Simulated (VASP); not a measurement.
# HfOs (Pm-3m) in VASP: further runs, part 2 of 2

VASP 6.6.1. The steps go on from the part before.

### 3 Single point, PBEsol (16.65 Å³/atom)

This run uses another cell than the first one, of 16.65 Å³/atom.

Contents of INCAR:

```
  PREC = Accurate
  ENCUT = 520
  EDIFF = 1E-6
  ISMEAR = -1
  SIGMA = 0.05
  LREAL = False
  LASPH = True
  NELM = 80
  ALGO = Normal
  ISIF = 2
  LWAVE = False
  LCHARG = False
  GGA = PS
  NBANDS = 16
```

Contents of KPOINTS:

```
Automatic mesh
0
Gamma
  10 10 10
```

Contents of POSCAR:

```
HfOs
1.0
    3.2172610900      0.0000000000      0.0000000000
    0.0000000000      3.2172610900      0.0000000000
    0.0000000000      0.0000000000      3.2172610900
Hf Os
1 1
Direct
    0.0000000000      0.0000000000      0.0000000000
    0.5000000000      0.5000000000      0.5000000000
```

Potentials or basis: VASP PAW PBE potentials, release 64 (Hf_pv, Os).

Run with:

```sh
cat potpaw_PBE.64/Hf_pv/POTCAR potpaw_PBE.64/Os/POTCAR > POTCAR
mpirun -np 1 vasp_std > vasp.out
```

Wall time 35 s (1 thread of AMD EPYC 7R13, shared host); peak memory 0.13 GiB.

The run converged. Its results:

* Free energy: -24.1452 eV
* Pressure: 0.2 GPa
* Band gap on the k mesh: zero (bands 9 and 10 overlap by 1.39 eV)

Levels at points of the mesh, in eV from the Fermi level:
```
           k point  band 7  band 8  band 9  band 10  band 11  band 12
(0.00, 0.00, 0.00)   -1.67   -1.67   -1.67     2.50     2.50     6.17
(0.50, 0.00, 0.00)   -1.86   -1.86   -1.06    -0.74     1.05     1.32
(0.50, 0.50, 0.00)   -3.50    0.48    0.66     0.87     0.87     3.31
(0.50, 0.50, 0.50)   -2.16   -2.16   -2.16     0.59     0.59     4.27
```

Caveat: the PAW data sets were made with another functional, which shifts forces and pressure a little; spin-orbit coupling is left out, which moves the levels of the heavy elements.

### 4 Single point, PBEsol (16.82 Å³/atom)

This run uses another cell than the first one, of 16.82 Å³/atom.

Contents of INCAR:

```
SYSTEM = HfOs
PREC = Accurate ; ENCUT = 520
EDIFF = 1E-6 ; ISMEAR = -1
SIGMA = 0.05 ; LREAL = .False.
LASPH = .True. ; NELM = 60
ALGO = Normal ; ISIF = 2
LWAVE = .False. ; LCHARG = .True.
GGA = PS ; LELF = .True.
LVHAR = .True. ; NBANDS = 16
```

Contents of KPOINTS:

```
Automatic mesh
0
Gamma
  10 10 10
  0 0 0
```

Contents of POSCAR:

```
HfOs
1.0
    3.2281671432      0.0000000000      0.0000000000
    0.0000000000      3.2281671432      0.0000000000
    0.0000000000      0.0000000000      3.2281671432
Hf Os
1 1
Direct
    0.0000000000      0.0000000000      0.0000000000
    0.5000000000      0.5000000000      0.5000000000
```

Run with:

```sh
cat potpaw_PBE.64/Hf_pv/POTCAR potpaw_PBE.64/Os/POTCAR > POTCAR
mpirun -np 1 vasp_std > vasp.out
```

It took 42 s on 1 thread of AMD EPYC 7R13, shared host; peak memory 0.13 GiB.

It converged, with:

| Item | Value |
| --- | --- |
| Free energy | -24.1432 eV |
| Pressure | -2.2 GPa |
| Band gap on the k mesh | zero (bands 9 and 10 overlap by 1.37 eV) |

Levels at points of the mesh, in eV from the Fermi level:
```csv
k point,band 5,band 6,band 7,band 8,band 9,band 10,band 11,band 12,band 13,band 14
"(0.00, 0.00, 0.00)",-5.46,-5.46,-1.65,-1.65,-1.65,2.47,2.47,6.10,6.10,6.10
"(0.50, 0.00, 0.00)",-4.58,-3.70,-1.84,-1.84,-1.03,-0.73,1.02,1.32,1.32,4.13
"(0.50, 0.50, 0.00)",-5.71,-3.46,-3.46,0.47,0.64,0.83,0.83,3.27,6.13,6.43
"(0.50, 0.50, 0.50)",-3.26,-3.26,-2.13,-2.13,-2.13,0.57,0.57,4.20,6.36,6.36
```

Caveat: the PAW data sets were made with another functional, which shifts forces and pressure a little; spin-orbit coupling is left out, which moves the levels of the heavy elements.

### 5 Single point, PBEsol

This run uses another cell than the first one, of 16.99 Å³/atom.

Contents of INCAR:

```
SYSTEM = HfOs
  PREC = Accurate
  ENCUT = 520
  EDIFF = 1E-6
  ISMEAR = -1
  SIGMA = 0.05
  LREAL = .False.
  LASPH = .True.
  NELM = 80
  ALGO = Normal
  ISIF = 2
  LWAVE = .False.
  LCHARG = .True.
  GGA = PS
  LELF = .True.
  LVHAR = .True.
  NBANDS = 16
```

KPOINTS is that of step 4.

Contents of POSCAR:

```
HfOs
1.0
    3.2390000000      0.0000000000      0.0000000000
    0.0000000000      3.2390000000      0.0000000000
    0.0000000000      0.0000000000      3.2390000000
Hf Os
1 1
Direct
    0.0000000000      0.0000000000      0.0000000000
    0.5000000000      0.5000000000      0.5000000000
```

Potentials or basis: VASP PAW PBE potentials, release 64 (Hf_pv, Os).

Run with:

```sh
cat potpaw_PBE.64/Hf_pv/POTCAR potpaw_PBE.64/Os/POTCAR > POTCAR
mpirun -np 1 vasp_std > vasp.out
```

OUTCAR:

```text
SYSTEM = HfOs
   PREC = Accurate
   ENCUT = 520
   EDIFF = 1E-6
   ISMEAR = -1
   LREAL = .False.
   LASPH = .True.
   NELM = 80
   ISIF = 2
   GGA = PS

 ion  position               nearest neighbor table
   1  0.000  0.000  0.000-   2 2.81   2 2.81   2 2.81   2 2.81   2 2.81   2 2.81   2 2.81   2 2.81

   2  0.500  0.500  0.500-   1 2.81   1 2.81   1 2.81   1 2.81   1 2.81   1 2.81   1 2.81   1 2.81

  LATTYP: Found a simple cubic cell.
 ALAT       =     3.2390000000

[... 643 lines left out ...]

------------------------ aborting loop because EDIFF is reached ----------------------------------------

  FORCE on cell =-STRESS in cart. coord.  units (eV):
  Direction    XX          YY          ZZ          XY          YZ          ZX
  --------------------------------------------------------------------------------------
  -------------------------------------------------------------------------------------
  Total       -0.9575372     -0.9575372     -0.9575372      0.0000000      0.0000000     -0.0000000
  in kB      -45.1474679    -45.1474679    -45.1474679      0.0000000      0.0000000     -0.0000000
  external PRESSURE =     -45.1474679 kB  Pullay stress =       0.0000000 kB

 VOLUME and BASIS-vectors are now :
 -----------------------------------------------------------------------------
  energy-cutoff  :      520.00
  volume of cell :       33.98
      direct lattice vectors                 reciprocal lattice vectors
     3.239000000  0.000000000  0.000000000     0.308737265  0.000000000  0.000000000
     0.000000000  3.239000000  0.000000000     0.000000000  0.308737265  0.000000000
     0.000000000  0.000000000  3.239000000     0.000000000  0.000000000  0.308737265

 POSITION                                       TOTAL-FORCE (eV/Angst)
 -----------------------------------------------------------------------------------
      0.00000      0.00000      0.00000         0.000000      0.000000      0.000000
      1.61950      1.61950      1.61950         0.000000      0.000000      0.000000
 -----------------------------------------------------------------------------------
    total drift:                                0.000000      0.000000     -0.000000

  FREE ENERGIE OF THE ION-ELECTRON SYSTEM (eV)
  ---------------------------------------------------
  free  energy   TOTEN  =       -24.1361799489 eV

  energy  without entropy=      -24.1325137403  energy(sigma->0) =      -24.13434684
```

OSZICAR:

```text
N       E                     dE             d eps       ncg     rms          rms(c)
DAV:   1     0.673308319589E+02    0.67331E+02   -0.92361E+03  1792   0.108E+03
DAV:   2    -0.221527378873E+02   -0.89484E+02   -0.81507E+02  2128   0.285E+02
DAV:   3    -0.251277262848E+02   -0.29750E+01   -0.29360E+01  2264   0.389E+01
DAV:   4    -0.251526467042E+02   -0.24920E-01   -0.24916E-01  2112   0.428E+00
DAV:   5    -0.251529945419E+02   -0.34784E-03   -0.34780E-03  2344   0.411E-01    0.697E+01
DAV:   6    -0.244094631967E+02    0.74353E+00   -0.10926E+00  2336   0.751E+00    0.370E+01
DAV:   7    -0.242536028257E+02    0.15586E+00   -0.97901E-01  2264   0.690E+00    0.131E+01
DAV:   8    -0.241409718099E+02    0.11263E+00   -0.36005E-01  2408   0.458E+00    0.165E+00
DAV:   9    -0.241362716376E+02    0.47002E-02   -0.30194E-02  2232   0.136E+00    0.767E-01
DAV:  10    -0.241361771194E+02    0.94518E-04   -0.57656E-04  2248   0.184E-01    0.665E-02
DAV:  11    -0.241361800648E+02   -0.29454E-05   -0.14503E-05  2312   0.335E-02    0.755E-02
DAV:  12    -0.241361799489E+02    0.11588E-06   -0.41059E-06  2400   0.155E-02
   1 F= -.24136180E+02 E0= -.24134347E+02  d E =-.366621E-02
```

Run time: 45 s. Hardware: 1 thread of AMD EPYC 7R13, shared host; peak memory 0.13 GiB.

What came out:

* Free energy: -24.1362 eV
* Pressure: -4.5 GPa
* Band gap on the k mesh: zero (bands 9 and 10 overlap by 1.34 eV)

Levels at points of the mesh, in eV from the Fermi level:
```
           k point  band 7  band 8  band 9  band 10  band 11  band 12
(0.00, 0.00, 0.00)   -1.63   -1.63   -1.63     2.45     2.45     6.03
(0.50, 0.00, 0.00)   -1.82   -1.82   -0.99    -0.72     0.99     1.32
(0.50, 0.50, 0.00)   -3.41    0.46    0.62     0.80     0.80     3.24
(0.50, 0.50, 0.50)   -2.10   -2.10   -2.10     0.56     0.56     4.13
```

Caveat: the pressure is far from zero, so the cell isn’t at rest at this level; the potentials were made for another functional, which shifts forces and pressure; spin-orbit coupling is left out, which moves the levels of the heavy elements.

### 6 Single point, PBEsol (17.16 Å³/atom)

This run uses another cell than the first one, of 17.16 Å³/atom.

Contents of INCAR:

```
ALGO     = Normal         # electronic algorithm
EDIFF    = 1E-7           # SCF threshold, eV
ENCUT    = 520            # plane-wave cutoff, eV
GGA      = PS             # functional
ISIF     = 2              # what is computed and relaxed
ISMEAR   = -1             # smearing method
LASPH    = True           # aspherical terms in the spheres
LCHARG   = False          # write CHGCAR
LREAL    = False          # projectors in reciprocal space
LWAVE    = False          # write WAVECAR
NBANDS   = 16             # bands
NELM     = 80             # most SCF steps
PREC     = Accurate       # precision mode
SIGMA    = 0.05           # smearing width, eV
```

Contents of KPOINTS:

```
k-points
0
Gamma
  10 10 10
```

Contents of POSCAR:

```
HfOs
1.0
    3.2497608764      0.0000000000      0.0000000000
    0.0000000000      3.2497608764      0.0000000000
    0.0000000000      0.0000000000      3.2497608764
Hf Os
1 1
Direct
    0.0000000000      0.0000000000      0.0000000000
    0.5000000000      0.5000000000      0.5000000000
```

Potentials or basis: VASP PAW PBE potentials, release 64 (Hf_pv, Os).

Run with:

```sh
cat potpaw_PBE.64/Hf_pv/POTCAR potpaw_PBE.64/Os/POTCAR > POTCAR
mpirun -np 1 vasp_std > vasp.out
```

Wall time 52 s (1 thread of AMD EPYC 7R13, shared host); peak memory 0.13 GiB.

It converged, with:

```
Free energy            : -24.1244 eV
Pressure               : -6.7 GPa
Band gap on the k mesh : zero (bands 9 and 10 overlap by 1.32 eV)
```

Levels at points of the mesh, in eV from the Fermi level:
```csv
k point,band 6,band 7,band 8,band 9,band 10,band 11,band 12,band 13
"(0.00, 0.00, 0.00)",-5.31,-1.61,-1.61,-1.61,2.43,2.43,5.96,5.96
"(0.50, 0.00, 0.00)",-3.59,-1.80,-1.80,-0.96,-0.72,0.96,1.32,1.32
"(0.50, 0.50, 0.00)",-3.36,-3.36,0.45,0.61,0.77,0.77,3.21,6.00
"(0.50, 0.50, 0.50)",-3.21,-2.08,-2.08,-2.08,0.54,0.54,4.06,6.22
```

Caveat: the pressure is far from zero, so the cell isn’t at rest at this level; the potentials were made for another functional, which shifts forces and pressure; spin-orbit coupling is left out, which moves the levels of the heavy elements.

### 7 The runs side by side

```tsv
cell	gap on the mesh (eV)	pressure (GPa)
a = 3.195 Å, 2 atoms	none	5.4
a = 3.217 Å, 2 atoms	none	0.2
a = 3.228 Å, 2 atoms	none	-2.2
a = 3.239 Å, 2 atoms	none	-4.5
a = 3.250 Å, 2 atoms	none	-6.7
```

Alike in all rows: task single point; level PBEsol; potentials or basis VASP PAW PBE potentials, release 64 (Hf_pv, Os); no spin polarisation; k mesh 10 × 10 × 10; cutoff (eV) 520; smearing fermi-dirac 0.05 eV.

Caveats: spin-orbit coupling is left out, which moves the levels of the heavy elements; the pressure is far from zero, so the cell isn’t at rest at this level (at least some runs); the potentials were made for another functional, which shifts forces and pressure (at least some runs); the PAW data sets were made with another functional, which shifts forces and pressure a little (at least some runs).

Absolute energies hang on the potentials; compare differences alone.
